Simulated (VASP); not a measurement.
# SnAs (Fm-3m) in VASP: a series of runs

SnAs is run at these levels: r2SCAN; tasks: single point.

All numbers are computed with VASP 6.6.1; they aren't measurements. Logs are shortened: lines on timing, memory, paths and dates and some standing lists are left out, and cuts for length are marked.

## Step 1: The cell of the first run

Symmetry: Fm-3m, No. 225, cubic system. The conventional cell has a = 5.631 Å, b = 5.631 Å, c = 5.631 Å, α = 90.00°, β = 90.00°, γ = 90.00°. Sn (site symmetry m-3m) has 6 As at 2.82 Å within 3.7 Å. As (site symmetry m-3m) has 6 Sn at 2.82 Å within 3.7 Å.

## Step 2: Single point, r2SCAN (22.32 Å³/atom)

File POSCAR:

```
SnAs
1.0
    0.0000000000      2.8155832848      2.8155832848
    2.8155832848      0.0000000000      2.8155832848
    2.8155832848      2.8155832848      0.0000000000
Sn As
1 1
Direct
    0.0000000000      0.0000000000      0.0000000000
    0.5000000000      0.5000000000      0.5000000000
```

File INCAR.step1:

```
SYSTEM = SnAs
PREC     = Accurate       ! precision mode
ENCUT    = 520            ! plane-wave cutoff, eV
ISMEAR   = 0              ! smearing method
SIGMA    = 0.1            ! smearing width, eV
LREAL    = .FALSE.        ! projectors in reciprocal space
LASPH    = .TRUE.         ! aspherical terms in the spheres
NELM     = 80             ! most SCF steps
NBANDS   = 16             ! bands
GGA      = PE             ! functional
ALGO     = Normal         ! electronic algorithm
EDIFF    = 1E-4           ! SCF threshold, eV
LWAVE    = .TRUE.         ! write WAVECAR
LCHARG   = .FALSE.        ! write CHGCAR
```

File INCAR.step2:

```
SYSTEM = SnAs
PREC     = Accurate       ! precision mode
ENCUT    = 520            ! plane-wave cutoff, eV
EDIFF    = 1E-6           ! SCF threshold, eV
ISMEAR   = 0              ! smearing method
SIGMA    = 0.1            ! smearing width, eV
LREAL    = .FALSE.        ! projectors in reciprocal space
LASPH    = .TRUE.         ! aspherical terms in the spheres
NELM     = 80             ! most SCF steps
ALGO     = Normal         ! electronic algorithm
ISIF     = 2              ! what is computed and relaxed
LWAVE    = .FALSE.        ! write WAVECAR
LCHARG   = .FALSE.        ! write CHGCAR
METAGGA  = R2SCAN         ! meta-GGA
LMIXTAU  = .TRUE.       
NBANDS   = 16             ! bands
ISTART   = 1
```

File KPOINTS:

```
Automatic mesh
0
G
  12 12 12
  0 0 0
```

Potentials or basis: VASP PAW PBE potentials, release 64 (Sn_d, As).

Started as:

```bash
> cat potpaw_PBE.64/Sn_d/POTCAR potpaw_PBE.64/As/POTCAR > POTCAR
> cp INCAR.step1 INCAR
> mpirun -np 1 vasp_std > vasp.out
> cp INCAR.step2 INCAR
> mpirun -np 1 vasp_std > vasp.out
```

OUTCAR:

```text
SYSTEM = SnAs
   PREC = Accurate
   ENCUT = 520
   EDIFF = 1E-6
   ISMEAR = 0
   LREAL = .FALSE.
   LASPH = .TRUE.
   NELM = 80
   ISIF = 2
   METAGGA = R2SCAN
   ISTART = 1

 ion  position               nearest neighbor table
   1  0.000  0.000  0.000-   2 2.82   2 2.82   2 2.82   2 2.82   2 2.82   2 2.82
   2  0.500  0.500  0.500-   1 2.82   1 2.82   1 2.82   1 2.82   1 2.82   1 2.82

  LATTYP: Found a face centered cubic cell.
 ALAT       =     5.6311665696

  Lattice vectors:

 A1 = (   0.0000000000,   2.8155832848,   2.8155832848)
 A2 = (   2.8155832848,   0.0000000000,   2.8155832848)
 A3 = (   2.8155832848,   2.8155832848,   0.0000000000)

Analysis of symmetry for initial positions (statically):
=====================================================================
 Subroutine PRICEL returns:
 Original cell was already a primitive cell.

 Routine SETGRP: Setting up the symmetry group for a
 face centered cubic supercell.

 Subroutine GETGRP returns: Found 48 space group operations
 (whereof 48 operations were pure point group operations)
 out of a pool of 48 trial point group operations.

The static configuration has the point symmetry O_h .

Analysis of symmetry for dynamics (positions and initial velocities):
=====================================================================
 Subroutine PRICEL returns:
 Original cell was already a primitive cell.

 Routine SETGRP: Setting up the symmetry group for a
 face centered cubic supercell.

 Subroutine GETGRP returns: Found 48 space group operations
 (whereof 48 operations were pure point group operations)
 out of a pool of 48 trial point group operations.

The dynamic configuration has the point symmetry O_h .

 Subroutine INISYM returns: Found 48 space group operations
 (whereof 48 operations are pure point group operations),
 and found     1 'primitive' translations

----------------------------------------------------------------------------------------

                                     Primitive cell

  volume of cell :      44.6411

  direct lattice vectors                    reciprocal lattice vectors
     0.000000000  2.815583285  2.815583285    -0.177583097  0.177583097  0.177583097
     2.815583285  0.000000000  2.815583285     0.177583097 -0.177583097  0.177583097
     2.815583285  2.815583285  0.000000000     0.177583097  0.177583097 -0.177583097

  length of vectors
     3.981836067  3.981836067  3.981836067     0.307582947  0.307582947  0.307582947

  position of ions in fractional coordinates (direct lattice)
     0.000000000  0.000000000  0.000000000
     0.500000000  0.500000000  0.500000000

[... 79 lines left out ...]
   NSW    =      0    number of steps for IOM
   IBRION =     -1    ionic relax: 0-MD 1-quasi-New 2-CG
   NFREE  =      0    steps in history (QN), initial steepest desc. (CG)
   ISIF   =      2    stress and relaxation
   ISYM   =      2    0-nonsym 1-usesym 2-fastsym
   POTIM  = 0.5000    time-step for ionic-motion
   TEBEG  =    0.0;   TEEND  =   0.0 temperature during run
   PSTRESS=    0.0 pullay stress
   NELECT =      19.0000    total number of electrons
   NUPDOWN=      -1.0000    fix difference up-down
   EMIN   =  10.00;   EMAX   =-10.00  energy-range for DOS
   EFERMI =   0.00;   METHOD = LEGACY
   ISMEAR =     0;   SIGMA  =   0.10  broadening in eV -4-tet -1-fermi 0-gaus
   EFERMI_NEDOS =   21; number of points for ismear=-14 and -15
   IALGO  =     38    algorithm
   IMIX   =      4    mixing-type and parameters
     AMIX     =   0.40;   BMIX     =  1.00
     AMIX_MAG =   1.60;   BMIX_MAG =  1.00
  volume/ion in A,a.u.               =      22.32       150.63
  Fermi-wavevector in a.u.,A,eV,Ry     =   1.231443  2.327090 20.632581  1.516452
  Thomas-Fermi vector in A             =   2.366252
   LORBIT       =      0    0 simple, 1 ext, 2 COOP (PROOUT), +10 PAW based schemes
   METAGGA = R2SCAN    functional components
   LHFCALC =     F    Hartree Fock is set to
   AEXX    =    0.0000 exact exchange contribution
   IVDW    =     0    specifies the selected vdW correction
   LEPSILON=     F    determine dielectric tensor
   LRPA    =     F    only Hartree local field effects (RPA)
 non-spin polarized calculation
 Gauss-broadening in eV      SIGMA  =   0.10
  energy-cutoff  :      520.00
  volume of cell :       44.64
 maximum number of plane-waves:      1243
 NGX is ok and might be reduce to    30
   NGX = 15   NGY = 15   NGZ = 15

 number of electron      19.0000007 magnetization

 Free energy of the ion-electron system (eV)
  ---------------------------------------------------
  ext. energy  EPLUGINS =         0.00000000
  ---------------------------------------------------
  free energy    TOTEN  =       -39.51823822 eV

  energy without entropy =      -39.51638889  energy(sigma->0) =      -39.51731356

 E-fermi :   7.7015     XC(G=0): -11.2175

 val. band max:        7.6837781925   @ k =   0.0833   0.0833   0.0000
 cond. band min:       7.7974936952   @ k =   0.2500   0.1667   0.0000
 fundamental gap:      0.1137155027
 Fermi energy:         7.7014707335

 k-point     1 :       0.0000    0.0000    0.0000
  band No.  band energies     occupation
      1     -14.7714      2.00000
      2     -14.7714      2.00000
      3     -14.7489      2.00000
      4     -14.7489      2.00000
      5     -14.7489      2.00000
      6      -6.6253      2.00000
[... 433 lines left out ...]
      3     -14.7408      2.00000
      4     -14.7261      2.00000
      5     -14.7207      2.00000
      6      -4.0872      2.00000
[... 8 lines left out ...]
     15      17.8358      0.00000
     16      17.9449      0.00000

 [... further k-points ...]

------------------------ aborting loop because EDIFF is reached ----------------------------------------

  FORCE on cell =-STRESS in cart. coord.  units (eV):
  Direction    XX          YY          ZZ          XY          YZ          ZX
  --------------------------------------------------------------------------------------
  -------------------------------------------------------------------------------------
  Total        1.4591964      1.4591964      1.4591964      0.0000000      0.0000000      0.0000000
  in kB       52.3707991     52.3707991     52.3707991      0.0000000      0.0000000      0.0000000
  external PRESSURE =      52.3707991 kB  Pullay stress =       0.0000000 kB

 VOLUME and BASIS-vectors are now :
 -----------------------------------------------------------------------------
  energy-cutoff  :      520.00
  volume of cell :       44.64
      direct lattice vectors                 reciprocal lattice vectors
     0.000000000  2.815583285  2.815583285    -0.177583097  0.177583097  0.177583097
     2.815583285  0.000000000  2.815583285     0.177583097 -0.177583097  0.177583097
     2.815583285  2.815583285  0.000000000     0.177583097  0.177583097 -0.177583097

 POSITION                                       TOTAL-FORCE (eV/Angst)
 -----------------------------------------------------------------------------------
      0.00000      0.00000      0.00000         0.000000      0.000000      0.000000
      2.81558      2.81558      2.81558         0.000000      0.000000      0.000000
 -----------------------------------------------------------------------------------
    total drift:                               -0.000000      0.000000      0.000000

  FREE ENERGIE OF THE ION-ELECTRON SYSTEM (eV)
  ---------------------------------------------------
  free  energy   TOTEN  =       -39.5182382226 eV

  energy  without entropy=      -39.5163888885  energy(sigma->0) =      -39.51731356
```

Run time: 3.8 min. Hardware: 1 thread of Intel Xeon Platinum 8488C (Sapphire Rapids), shared host; peak memory 0.2 GiB.

Results:

- Free energy: -39.5182 eV
- Pressure: 5.2 GPa
- Band gap on the k mesh: zero (an odd number of electrons rules out a gap without spin polarisation)

Caveat: the cell stands under pressure; the PAW data sets were made with another functional, which shifts forces and pressure a little; spin-orbit coupling is left out, which moves the levels of the heavy elements.

## Step 3: Single point, r2SCAN (23.03 Å³/atom)

This run uses another cell than the first one, of 23.03 Å³/atom.

File POSCAR:

```
SnAs
1.0
    0.0000000000      2.8452231817      2.8452231817
    2.8452231817      0.0000000000      2.8452231817
    2.8452231817      2.8452231817      0.0000000000
Sn As
1 1
Direct
    0.0000000000      0.0000000000      0.0000000000
    0.5000000000      0.5000000000      0.5000000000
```

File INCAR.step1:

```
PREC = Accurate
ENCUT = 520
ISMEAR = 0
SIGMA = 0.1
LREAL = False
LASPH = True
NELM = 80
NBANDS = 16
GGA = PE
ALGO = Normal
EDIFF = 1E-4
LWAVE = True
LCHARG = False
```

File INCAR.step2:

```
PREC = Accurate
ENCUT = 520
EDIFF = 1E-6
ISMEAR = 0
SIGMA = 0.1
LREAL = False
LASPH = True
NELM = 80
ALGO = Normal
ISIF = 2
LWAVE = False
LCHARG = False
METAGGA = R2SCAN
LMIXTAU = True
NBANDS = 16
ISTART = 1
```

File KPOINTS:

```
Automatic mesh
0
Gamma
  12 12 12
```

Potentials or basis: VASP PAW PBE potentials, release 64 (Sn_d, As).

Started as:

```bash
> cat potpaw_PBE.64/Sn_d/POTCAR potpaw_PBE.64/As/POTCAR > POTCAR
> cp INCAR.step1 INCAR
> mpirun -np 1 vasp_std > vasp.out
> cp INCAR.step2 INCAR
> mpirun -np 1 vasp_std > vasp.out
```

Wall time 3.2 min (1 thread of Intel Xeon Platinum 8488C (Sapphire Rapids), shared host); peak memory 0.2 GiB.

It converged, with:

* Free energy: -39.5524 eV
* Pressure: 2.4 GPa
* Band gap on the k mesh: zero (an odd number of electrons rules out a gap without spin polarisation)

Levels at points of the mesh, in eV from the Fermi level:
| k point | band 8 | band 9 | band 10 | band 11 | band 12 | band 13 |
| --- | --- | --- | --- | --- | --- | --- |
| (0.00, 0.00, 0.00) | -1.39 | -1.39 | -1.39 | 5.81 | 5.81 | 5.81 |
| (0.50, 0.00, 0.00) | -0.87 | -0.87 | 1.12 | 1.36 | 1.36 | 2.68 |
| (0.50, 0.50, 0.00) | -5.71 | -3.70 | -3.70 | 2.94 | 8.04 | 8.04 |

Caveat: the PAW data sets were made with another functional, which shifts forces and pressure a little; spin-orbit coupling is left out, which moves the levels of the heavy elements.

## Step 4: Single point, r2SCAN (24.46 Å³/atom)

This run uses another cell than the first one, of 24.46 Å³/atom.

File POSCAR:

```
SnAs
1.0
    0.0000000000      2.9027179284      2.9027179284
    2.9027179284      0.0000000000      2.9027179284
    2.9027179284      2.9027179284      0.0000000000
Sn As
1 1
Direct
    0.0000000000      0.0000000000      0.0000000000
    0.5000000000      0.5000000000      0.5000000000
```

File INCAR.step1:

```
  PREC = Accurate
  ENCUT = 520
  ISMEAR = 0
  SIGMA = 0.1
  LREAL = False
  LASPH = True
  NELM = 80
  NBANDS = 16
  GGA = PE
  ALGO = Normal
  EDIFF = 1E-4
  LWAVE = True
  LCHARG = False
```

File INCAR.step2:

```
  PREC = Accurate
  ENCUT = 520
  EDIFF = 1E-7
  ISMEAR = 0
  SIGMA = 0.1
  LREAL = False
  LASPH = True
  NELM = 80
  ALGO = Normal
  ISIF = 2
  LWAVE = False
  LCHARG = False
  METAGGA = R2SCAN
  LMIXTAU = True
  NBANDS = 16
  ISTART = 1
```

File KPOINTS:

```
regular mesh
0
Gamma
  12 12 12
```

Started as:

```bash
> cat potpaw_PBE.64/Sn_d/POTCAR potpaw_PBE.64/As/POTCAR > POTCAR
> cp INCAR.step1 INCAR
> mpirun -np 1 vasp_std > vasp.out
> cp INCAR.step2 INCAR
> mpirun -np 1 vasp_std > vasp.out
```

Run time: 2.8 min. Hardware: 1 thread of Intel Xeon Platinum 8488C (Sapphire Rapids), shared host; peak memory 0.22 GiB.

The run converged. Its results:

| Property | Result |
| --- | --- |
| Free energy | -39.5550 eV |
| Pressure | -2.0 GPa |
| Band gap on the k mesh | zero (an odd number of electrons rules out a gap without spin polarisation) |

Levels at points of the mesh, in eV from the Fermi level:
```
           k point  band 8  band 9  band 10  band 11  band 12  band 13
(0.00, 0.00, 0.00)   -1.24   -1.24    -1.24     5.58     5.58     5.58
(0.50, 0.00, 0.00)   -0.75   -0.75     1.11     1.43     1.43     2.42
(0.50, 0.50, 0.00)   -5.70   -3.39    -3.39     3.17     7.62     7.62
```

Caveat: the PAW data sets were made with another functional, which shifts forces and pressure a little; spin-orbit coupling is left out, which moves the levels of the heavy elements.

## Step 5: Single point, r2SCAN (25.17 Å³/atom)

This run uses another cell than the first one, of 25.17 Å³/atom.

File POSCAR:

```
SnAs
1.0
    0.0000000000      2.9306303900      2.9306303900
    2.9306303900      0.0000000000      2.9306303900
    2.9306303900      2.9306303900      0.0000000000
Sn As
1 1
Direct
    0.0000000000      0.0000000000      0.0000000000
    0.5000000000      0.5000000000      0.5000000000
```

File INCAR.step1:

```
SYSTEM = SnAs
ALGO = Normal ; EDIFF = 1E-4
ENCUT = 520 ; GGA = PE
ISMEAR = 0 ; LASPH = .True.
LCHARG = .False. ; LREAL = .False.
LWAVE = .True. ; NBANDS = 16
NELM = 80 ; PREC = Accurate
SIGMA = 0.1
```

File INCAR.step2:

```
SYSTEM = SnAs
ALGO = Normal ; EDIFF = 1E-6
ENCUT = 520 ; ISIF = 2
ISMEAR = 0 ; ISTART = 1
LASPH = .True. ; LCHARG = .False.
LMIXTAU = .True. ; LREAL = .False.
LWAVE = .False. ; METAGGA = R2SCAN
NBANDS = 16 ; NELM = 80
PREC = Accurate ; SIGMA = 0.1
```

File KPOINTS:

```
k-points
0
Gamma
  12 12 12
  0 0 0
```

Started as:

```bash
> cat potpaw_PBE.64/Sn_d/POTCAR potpaw_PBE.64/As/POTCAR > POTCAR
> cp INCAR.step1 INCAR
> mpirun -np 1 vasp_std > vasp.out
> cp INCAR.step2 INCAR
> mpirun -np 1 vasp_std > vasp.out
```

Wall time 2.4 min (1 thread of Intel Xeon Platinum 8488C (Sapphire Rapids), shared host); peak memory 0.22 GiB.

Results (log left out):

| Property | Result |
| --- | --- |
| Free energy | -39.5303 eV |
| Pressure | -3.6 GPa |
| Band gap on the k mesh | zero (an odd number of electrons rules out a gap without spin polarisation) |

Levels at points of the mesh, in eV from the Fermi level:
```tsv
k point	band 8	band 9	band 10	band 11	band 12	band 13
(0.00, 0.00, 0.00)	-1.17	-1.17	-1.17	5.48	5.48	5.48
(0.50, 0.00, 0.00)	-0.68	-0.68	1.11	1.46	1.46	2.30
(0.50, 0.50, 0.00)	-5.60	-3.24	-3.24	3.28	7.43	7.43
```

Caveat: the cell stands under tension; the PAW data sets were made with another functional, which shifts forces and pressure a little; spin-orbit coupling is left out, which moves the levels of the heavy elements.

## Step 6: Summary

| cell | gap on the mesh (eV) | pressure (GPa) |
| --- | --- | --- |
| a = 3.982 Å, angles 60.0°, 2 atoms | none | 5.2 |
| a = 4.024 Å, angles 60.0°, 2 atoms | none | 2.4 |
| a = 4.105 Å, angles 60.0°, 2 atoms | none | -2.0 |
| a = 4.145 Å, angles 60.0°, 2 atoms | none | -3.6 |

Alike in all rows: task single point; level r2SCAN; potentials or basis VASP PAW PBE potentials, release 64 (Sn_d, As); no spin polarisation; k mesh 12 × 12 × 12; cutoff (eV) 520; smearing gaussian 0.1 eV.

Caveats: the PAW data sets were made with another functional, which shifts forces and pressure a little; spin-orbit coupling is left out, which moves the levels of the heavy elements; the cell stands under pressure (at least some runs); the cell stands under tension (at least some runs).

Absolute energies hang on the potentials; compare differences alone.

The gap in the log of VASP goes by the Fermi energy; the results here count the filled bands.